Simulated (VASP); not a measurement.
# Ba8F17 (a cell with a defect) in VASP: electric field gradients with PBE

Aim: the electric field gradients of Ba8F17 (a cell with a defect) with PBE.

Program: VASP 6.6.1. These are calculated values, not measurements. Logs are shortened: lines on timing, memory, paths and dates and some standing lists are left out, and cuts for length are marked.

## (1) The cell of the first run

The cell holds a defect, 25 atoms: a = 8.833 Å, b = 8.833 Å, c = 8.833 Å, α = 60.00°, β = 60.00°, γ = 60.00°.

## (2) Electric field gradients, PBE, collinear spin

INCAR reads:

```
SYSTEM = Ba8F17
PREC     = Accurate       ! precision mode
ENCUT    = 520            ! plane-wave cutoff, eV
EDIFF    = 1E-8           ! SCF threshold, eV
ISMEAR   = -1             ! smearing method
SIGMA    = 0.01           ! smearing width, eV
LREAL    = Auto         
LASPH    = .TRUE.         ! aspherical terms in the spheres
NELM     = 150            ! most SCF steps
ALGO     = Normal         ! electronic algorithm
ISIF     = 2              ! what is computed and relaxed
LWAVE    = .FALSE.        ! write WAVECAR
LCHARG   = .FALSE.        ! write CHGCAR
ISPIN    = 2              ! spin polarisation
MAGMOM   = 0 0 0 0 0 0 0 0.01 0.01 0.38 0 0.02 0 0.02 0.01 0 0 0.02 0.01 0 0.01 0 0.01 0 0.56 ! initial moments
LORBIT   = 11             ! projections on sites
NUPDOWN  = 1.0            ! fixed moment
GGA      = PE             ! functional
LEFG     = .TRUE.       
NBANDS   = 122            ! bands
KPAR     = 2            
NCORE    = 2
```

KPOINTS reads:

```
Automatic mesh
0
Gamma
  2 2 2
  0.5 0.5 0.5
```

POSCAR reads:

```
Ba8F17
1.0
    0.0000000000      6.2459912700      6.2459912700
    6.2459912700      0.0000000000      6.2459912700
    6.2459912700      6.2459912700      0.0000000000
Ba F
8 17
Direct
    0.0035601550      0.0035601550      0.0035601550
    0.0022344950      0.0022344950      0.5032567510
    0.0022344950      0.5032567510      0.0022344950
   -0.0044287910      0.5017879080      0.5017879080
    0.5032567510      0.0022344950      0.0022344950
    0.5017879080     -0.0044287910      0.5017879080
    0.5017879080      0.5017879080     -0.0044287910
    0.5029911420      0.5029911420      0.5029911420
    0.1269359460      0.1269359460      0.1269359460
    0.3773687480      0.3773687480      0.3773687480
    0.1178983190      0.1178983190      0.6455518650
    0.3786591710      0.3786591710      0.8713914130
    0.1178983190      0.6455518650      0.1178983190
    0.3786591710      0.8713914130      0.3786591710
    0.1315710690      0.6213398250      0.6213398250
    0.3868838170      0.8737704740      0.8737704740
    0.6455518650      0.1178983190      0.1178983190
    0.8713914130      0.3786591710      0.3786591710
    0.6213398250      0.1315710690      0.6213398250
    0.8737704740      0.3868838170      0.8737704740
    0.6213398250      0.6213398250      0.1315710690
    0.8737704740      0.8737704740      0.3868838170
    0.6241230970      0.6241230970      0.6241230970
    0.8737105130      0.8737105130      0.8737105130
    0.2823862700      0.2823862700      0.2823862700
```

Potentials or basis: VASP PAW PBE potentials, release 64 (Ba_sv, F).

The run is started by

```console
$ cat potpaw_PBE.64/Ba_sv/POTCAR potpaw_PBE.64/F/POTCAR > POTCAR
$ mpirun -np 4 vasp_std > vasp.out
```

OUTCAR:

```text
SYSTEM = Ba8F17
   PREC = Accurate
   ENCUT = 520
   EDIFF = 1E-8
   ISMEAR = -1
   LREAL = Auto
   LASPH = .TRUE.
   NELM = 150
   ISIF = 2
   ISPIN = 2
   LORBIT = 11
   NUPDOWN = 1.0
   GGA = PE

 ion  position               nearest neighbor table
   1  0.004  0.004  0.004-  11 2.58  13 2.58  17 2.58   9 2.67  16 2.76  20 2.76  22 2.76  24 2.81
                             5 4.40   2 4.40   3 4.40   4 4.42   6 4.42   4 4.42   7 4.42   6 4.42
   2  0.002  0.002  0.503-  24 2.67  22 2.69  11 2.70   9 2.71  14 2.72  18 2.72  15 2.75  19 2.75
                             4 4.38   6 4.38   1 4.40   5 4.41   3 4.41   8 4.42   8 4.42   3 4.43
   3  0.002  0.503  0.002-  24 2.67  20 2.69  13 2.70   9 2.71  12 2.72  18 2.72  21 2.75  15 2.75
                             4 4.38   7 4.38   1 4.40   5 4.41   2 4.41   8 4.42   8 4.42   5 4.43
   4  0.996  0.502  0.502-  18 2.67  23 2.68  22 2.68  20 2.68  15 2.71  10 2.75  11 2.77  13 2.77
                            25 2.80   8 4.34   6 4.36   7 4.36   2 4.38   3 4.38   1 4.42   1 4.42
   5  0.503  0.002  0.002-  24 2.67  16 2.69  17 2.70   9 2.71  14 2.72  12 2.72  21 2.75  19 2.75
                             6 4.38   7 4.38   1 4.40   2 4.41   3 4.41   8 4.42   8 4.42   3 4.43
   6  0.502  0.996  0.502-  14 2.67  23 2.68  22 2.68  16 2.68  19 2.71  10 2.75  11 2.77  17 2.77
                            25 2.80   8 4.34   4 4.36   7 4.36   5 4.38   2 4.38   1 4.42   1 4.42
   7  0.502  0.502  0.996-  12 2.67  23 2.68  20 2.68  16 2.68  21 2.71  10 2.75  17 2.77  13 2.77
                            25 2.80   8 4.34   4 4.36   6 4.36   5 4.38   3 4.38   1 4.42   1 4.42
   8  0.503  0.503  0.503-  23 2.62  14 2.66  18 2.66  12 2.66  19 2.68  21 2.68  15 2.68  10 2.72
                             7 4.34   4 4.34   6 4.34   3 4.42   5 4.42   2 4.42   5 4.42   2 4.42
   9  0.127  0.127  0.127-   1 2.67   2 2.71   3 2.71   5 2.71
  10  0.377  0.377  0.377-   8 2.72   7 2.75   4 2.75   6 2.75
  11  0.118  0.118  0.646-   1 2.58   2 2.70   4 2.77   6 2.77
  12  0.379  0.379  0.871-   8 2.66   7 2.67   3 2.72   5 2.72
  13  0.118  0.646  0.118-   1 2.58   3 2.70   7 2.77   4 2.77
  14  0.379  0.871  0.379-   8 2.66   6 2.67   2 2.72   5 2.72
[... 8 lines left out ...]
  23  0.624  0.624  0.624-   8 2.62   6 2.68   7 2.68   4 2.68
  24  0.874  0.874  0.874-   2 2.67   3 2.67   5 2.67   1 2.81
  25  0.282  0.282  0.282-   4 2.80   6 2.80   7 2.80

  LATTYP: Found a face centered cubic cell.
 ALAT       =    12.4919825400

  Lattice vectors:

 A1 = (   0.0000000000,   6.2459912700,   6.2459912700)
 A2 = (   6.2459912700,   0.0000000000,   6.2459912700)
 A3 = (   6.2459912700,   6.2459912700,   0.0000000000)

Analysis of symmetry for initial positions (statically):
=====================================================================
 Subroutine PRICEL returns:
 Original cell was already a primitive cell.

 Routine SETGRP: Setting up the symmetry group for a
 face centered cubic supercell.

 Subroutine GETGRP returns: Found  6 space group operations
 (whereof  6 operations were pure point group operations)
 out of a pool of 48 trial point group operations.

The static configuration has the point symmetry C_3v.

Analysis of symmetry for dynamics (positions and initial velocities):
=====================================================================
 Subroutine PRICEL returns:
 Original cell was already a primitive cell.

 Routine SETGRP: Setting up the symmetry group for a
 face centered cubic supercell.

 Subroutine GETGRP returns: Found  6 space group operations
 (whereof  6 operations were pure point group operations)
 out of a pool of 48 trial point group operations.

The dynamic configuration has the point symmetry C_3v.

Analysis of structural, dynamic, and magnetic symmetry:
=====================================================================
 Subroutine PRICEL returns:
 Original cell was already a primitive cell.

 Routine SETGRP: Setting up the symmetry group for a
 face centered cubic supercell.

 Subroutine GETGRP returns: Found  6 space group operations
 (whereof  6 operations were pure point group operations)
 out of a pool of 48 trial point group operations.

The overall configuration has the point symmetry C_3v.

 Subroutine INISYM returns: Found  6 space group operations
 (whereof  6 operations are pure point group operations),
 and found     1 'primitive' translations

[... 171 lines left out ...]
 cond. band min:      -1.6226964644   @ k =  -0.2500   0.5000   0.5000
 fundamental gap:      0.2793822245
 Fermi energy:        -1.6032879111

 spin component 1

 k-point     1 :       0.2500    0.2500    0.2500
  band No.  band energies     occupation
      1     -25.2393      1.00000
      2     -25.0967      1.00000
      3     -25.0506      1.00000
      4     -25.0372      1.00000
      5     -25.0372      1.00000
      6     -24.9863      1.00000
[... 559 lines left out ...]
    110       6.9829      0.00000
    111       7.1755      0.00000
 Fermi energy:        -1.7604138894

 spin component 2

 k-point     1 :       0.2500    0.2500    0.2500
  band No.  band energies     occupation
      1     -25.2230      1.00000
      2     -25.0869      1.00000
      3     -25.0455      1.00000
      4     -25.0377      1.00000
      5     -25.0377      1.00000
      6     -24.9866      1.00000
[... 559 lines left out ...]
    110       6.9861      0.00000
    111       7.1853      0.00000
 [bands above 111 left out]

------------------------ aborting loop because EDIFF is reached ----------------------------------------

  FORCE on cell =-STRESS in cart. coord.  units (eV):
  Direction    XX          YY          ZZ          XY          YZ          ZX
  --------------------------------------------------------------------------------------
  -------------------------------------------------------------------------------------
  Total        5.2735934      5.2735934      5.2735934     -0.4336095     -0.4336095     -0.4336095
  in kB       17.3373656     17.3373656     17.3373656     -1.4255264     -1.4255264     -1.4255264
  external PRESSURE =      17.3373656 kB  Pullay stress =       0.0000000 kB

 VOLUME and BASIS-vectors are now :
 -----------------------------------------------------------------------------
  energy-cutoff  :      520.00
  volume of cell :      487.34
      direct lattice vectors                 reciprocal lattice vectors
     0.000000000  6.245991270  6.245991270    -0.080051345  0.080051345  0.080051345
     6.245991270  0.000000000  6.245991270     0.080051345 -0.080051345  0.080051345
     6.245991270  6.245991270  0.000000000     0.080051345  0.080051345 -0.080051345

 POSITION                                       TOTAL-FORCE (eV/Angst)
 -----------------------------------------------------------------------------------
      0.04447      0.04447      0.04447         0.019632      0.019632      0.019632
      3.15729      3.15729      0.02791        -0.010299     -0.010299      0.016192
      3.15729      0.02791      3.15729        -0.010299      0.016192     -0.010299
      6.26833      9.35249      9.35249        -0.022650      0.015481      0.015481
      0.02791      3.15729      3.15729         0.016192     -0.010299     -0.010299
      9.35249      6.26833      9.35249         0.015481     -0.022650      0.015481
[... 17 lines left out ...]
     10.91438     10.91438     10.91438        -0.001634     -0.001634     -0.001634
      3.52756      3.52756      3.52756        -0.065735     -0.065735     -0.065735
 -----------------------------------------------------------------------------------
    total drift:                                0.010705      0.010705      0.010705

  FREE ENERGIE OF THE ION-ELECTRON SYSTEM (eV)
  ---------------------------------------------------
  free  energy   TOTEN  =      -138.4066893698 eV

  energy  without entropy=     -138.4066892402  energy(sigma->0) =     -138.40668931

 Electric field gradients (V/A^2)
---------------------------------------------------------------------
 ion       V_xx      V_yy      V_zz      V_xy      V_xz      V_yz
---------------------------------------------------------------------
   1      -0.000    -0.000     0.000    14.270    14.270    14.270
   2       2.164     2.164    -4.327   -18.712    -1.173    -1.173
   3       2.164    -4.327     2.164    -1.173   -18.712    -1.173
   4     -45.226    22.613    22.613   -11.831   -11.831     1.602
   5      -4.327     2.164     2.164    -1.173    -1.173   -18.712
   6      22.613   -45.226    22.613   -11.831     1.602   -11.831
[... 17 lines left out ...]
  24      -0.000    -0.000     0.000     0.098     0.098     0.098
  25       0.000     0.000    -0.000   144.150   144.150   144.150
---------------------------------------------------------------------

 Electric field gradients after diagonalization (V/A^2)
 (convention: |V_zz| > |V_xx| > |V_yy|)
----------------------------------------------------------------------
 ion       V_xx      V_yy      V_zz     asymmetry (V_yy - V_xx)/ V_zz
----------------------------------------------------------------------
   1     -14.270   -14.270    28.540       0.000
   2     -16.770    -4.106    20.876       0.607
   3     -16.770    -4.106    20.876       0.607
   4      28.037    21.011   -49.047       0.143
   5     -16.770    -4.106    20.876       0.607
   6      28.037    21.011   -49.047       0.143
[... 17 lines left out ...]
  24      -0.098    -0.098     0.196       0.000
  25    -144.150  -144.150   288.300       0.000
----------------------------------------------------------------------

           NMR quadrupolar parameters

 Cq : quadrupolar parameter    Cq=e*Q*V_zz/h
 eta: asymmetry parameters     (V_yy - V_xx)/ V_zz
 Q  : nuclear electric quadrupole moment in mb (millibarn)
----------------------------------------------------------------------
 ion       Cq(MHz)       eta       Q (mb)
----------------------------------------------------------------------
   1       0.069       0.000       1.000
   2       0.050       0.607       1.000
   3       0.050       0.607       1.000
   4      -0.119       0.143       1.000
   5       0.050       0.607       1.000
   6      -0.119       0.143       1.000
[... 17 lines left out ...]
  24       0.000       0.000       1.000
  25       0.697       0.000       1.000
----------------------------------------------------------------------

 total charge

# of ion       s       p       d       tot
------------------------------------------
    1        2.000   5.650   0.241   7.891
    2        1.997   5.647   0.215   7.859
    3        1.997   5.647   0.215   7.859
    4        1.997   5.650   0.220   7.867
    5        1.997   5.647   0.215   7.859
    6        1.997   5.650   0.220   7.867
[... 17 lines left out ...]
   24        1.734   4.358   0.000   6.093
   25        1.753   4.187   0.000   5.940
--------------------------------------------------
tot         45.501 118.994   1.788 166.282

 magnetization (x)

# of ion       s       p       d       tot
------------------------------------------
    1       -0.000   0.000  -0.000   0.000
    2       -0.000   0.000  -0.000  -0.000
    3       -0.000   0.000  -0.000  -0.000
    4       -0.000   0.000  -0.002  -0.002
    5       -0.000   0.000  -0.000  -0.000
    6       -0.000   0.000  -0.002  -0.002
[... 17 lines left out ...]
   24        0.000   0.002   0.000   0.002
   25        0.004   0.478   0.000   0.482
--------------------------------------------------
tot          0.008   0.911  -0.005   0.913
```

Run time: 12 min. Hardware: 4 MPI ranks of Intel Xeon Platinum 8375C at 2.90GHz (Ice Lake), shared host; peak memory 0.68 GiB.

Results:

```
Free energy                                           : -138.4067 eV
Pressure                                              : 1.7 GPa
Largest force                                         : 0.114 eV/Å
Net moment                                            : 1.00 μB per cell
Site moments                                          : Ba +0.00, -0.00, +0.01 (each value once); F +0.01, +0.33, +0.00, +0.48 (each value once) μB
Largest electric field gradient by atom               : Ba +28.5, +20.9, -49.0, +60.0 (each value once); F +2.9, +180.7, -15.8, -1.9, +6.3, +3.0, +4.1, +0.2, +288.3 (each value once) V/Å²
Valence electrons inside the program's atomic spheres : Ba 7.89, 7.86, 7.87 (each value once); F 6.09, 6.00, 6.10, 5.94 (each value once)
```

Forces on the atoms (eV/Å):
```
Ba   0.020  0.020  0.020
Ba  -0.010 -0.010  0.016
Ba  -0.010  0.016 -0.010
Ba  -0.023  0.015  0.015
Ba   0.016 -0.010 -0.010
Ba   0.015 -0.023  0.015
Ba   0.015  0.015 -0.023
Ba  -0.024 -0.024 -0.024
F    0.028  0.028  0.028
F    0.008  0.008  0.008
F    0.010  0.010  0.060
F   -0.029 -0.029 -0.033
F    0.010  0.060  0.010
F   -0.029 -0.033 -0.029
F    0.033  0.023  0.023
F    0.001 -0.030 -0.030
F    0.060  0.010  0.010
F   -0.033 -0.029 -0.029
F    0.023  0.033  0.023
F   -0.030  0.001 -0.030
F    0.023  0.023  0.033
F   -0.030 -0.030  0.001
F    0.024  0.024  0.024
F   -0.002 -0.002 -0.002
F   -0.066 -0.066 -0.066
```

Electric field gradients, principal values (V/Å²):
```tsv
atom	least	middle	greatest (by size)
1 Ba	-14.270	-14.270	28.540
2 Ba	-4.106	-16.770	20.876
3 Ba	-4.106	-16.770	20.876
4 Ba	21.011	28.037	-49.047
5 Ba	-4.106	-16.770	20.876
6 Ba	21.011	28.037	-49.047
7 Ba	21.011	28.037	-49.047
8 Ba	-29.995	-29.995	59.990
9 F	-1.468	-1.468	2.936
10 F	-90.352	-90.352	180.703
11 F	7.241	8.565	-15.807
12 F	0.101	1.783	-1.884
13 F	7.241	8.565	-15.807
14 F	0.101	1.783	-1.884
15 F	-2.058	-4.200	6.258
16 F	-0.987	-2.058	3.045
17 F	7.241	8.565	-15.807
18 F	0.101	1.783	-1.884
19 F	-2.058	-4.200	6.258
20 F	-0.987	-2.058	3.045
21 F	-2.058	-4.200	6.258
22 F	-0.987	-2.058	3.045
23 F	-2.039	-2.039	4.078
24 F	-0.098	-0.098	0.196
25 F	-144.150	-144.150	288.300
```

Caveat: the k points lie up to 0.44 Å⁻¹ apart; without QUAD_EFG the Cq values of the log hold for a quadrupole moment of 1 mb, not for the nuclei; spin-orbit coupling is left out, which moves the levels of the heavy elements; the total moment is fixed, so each spin has its own Fermi level and the state may be an excited one.
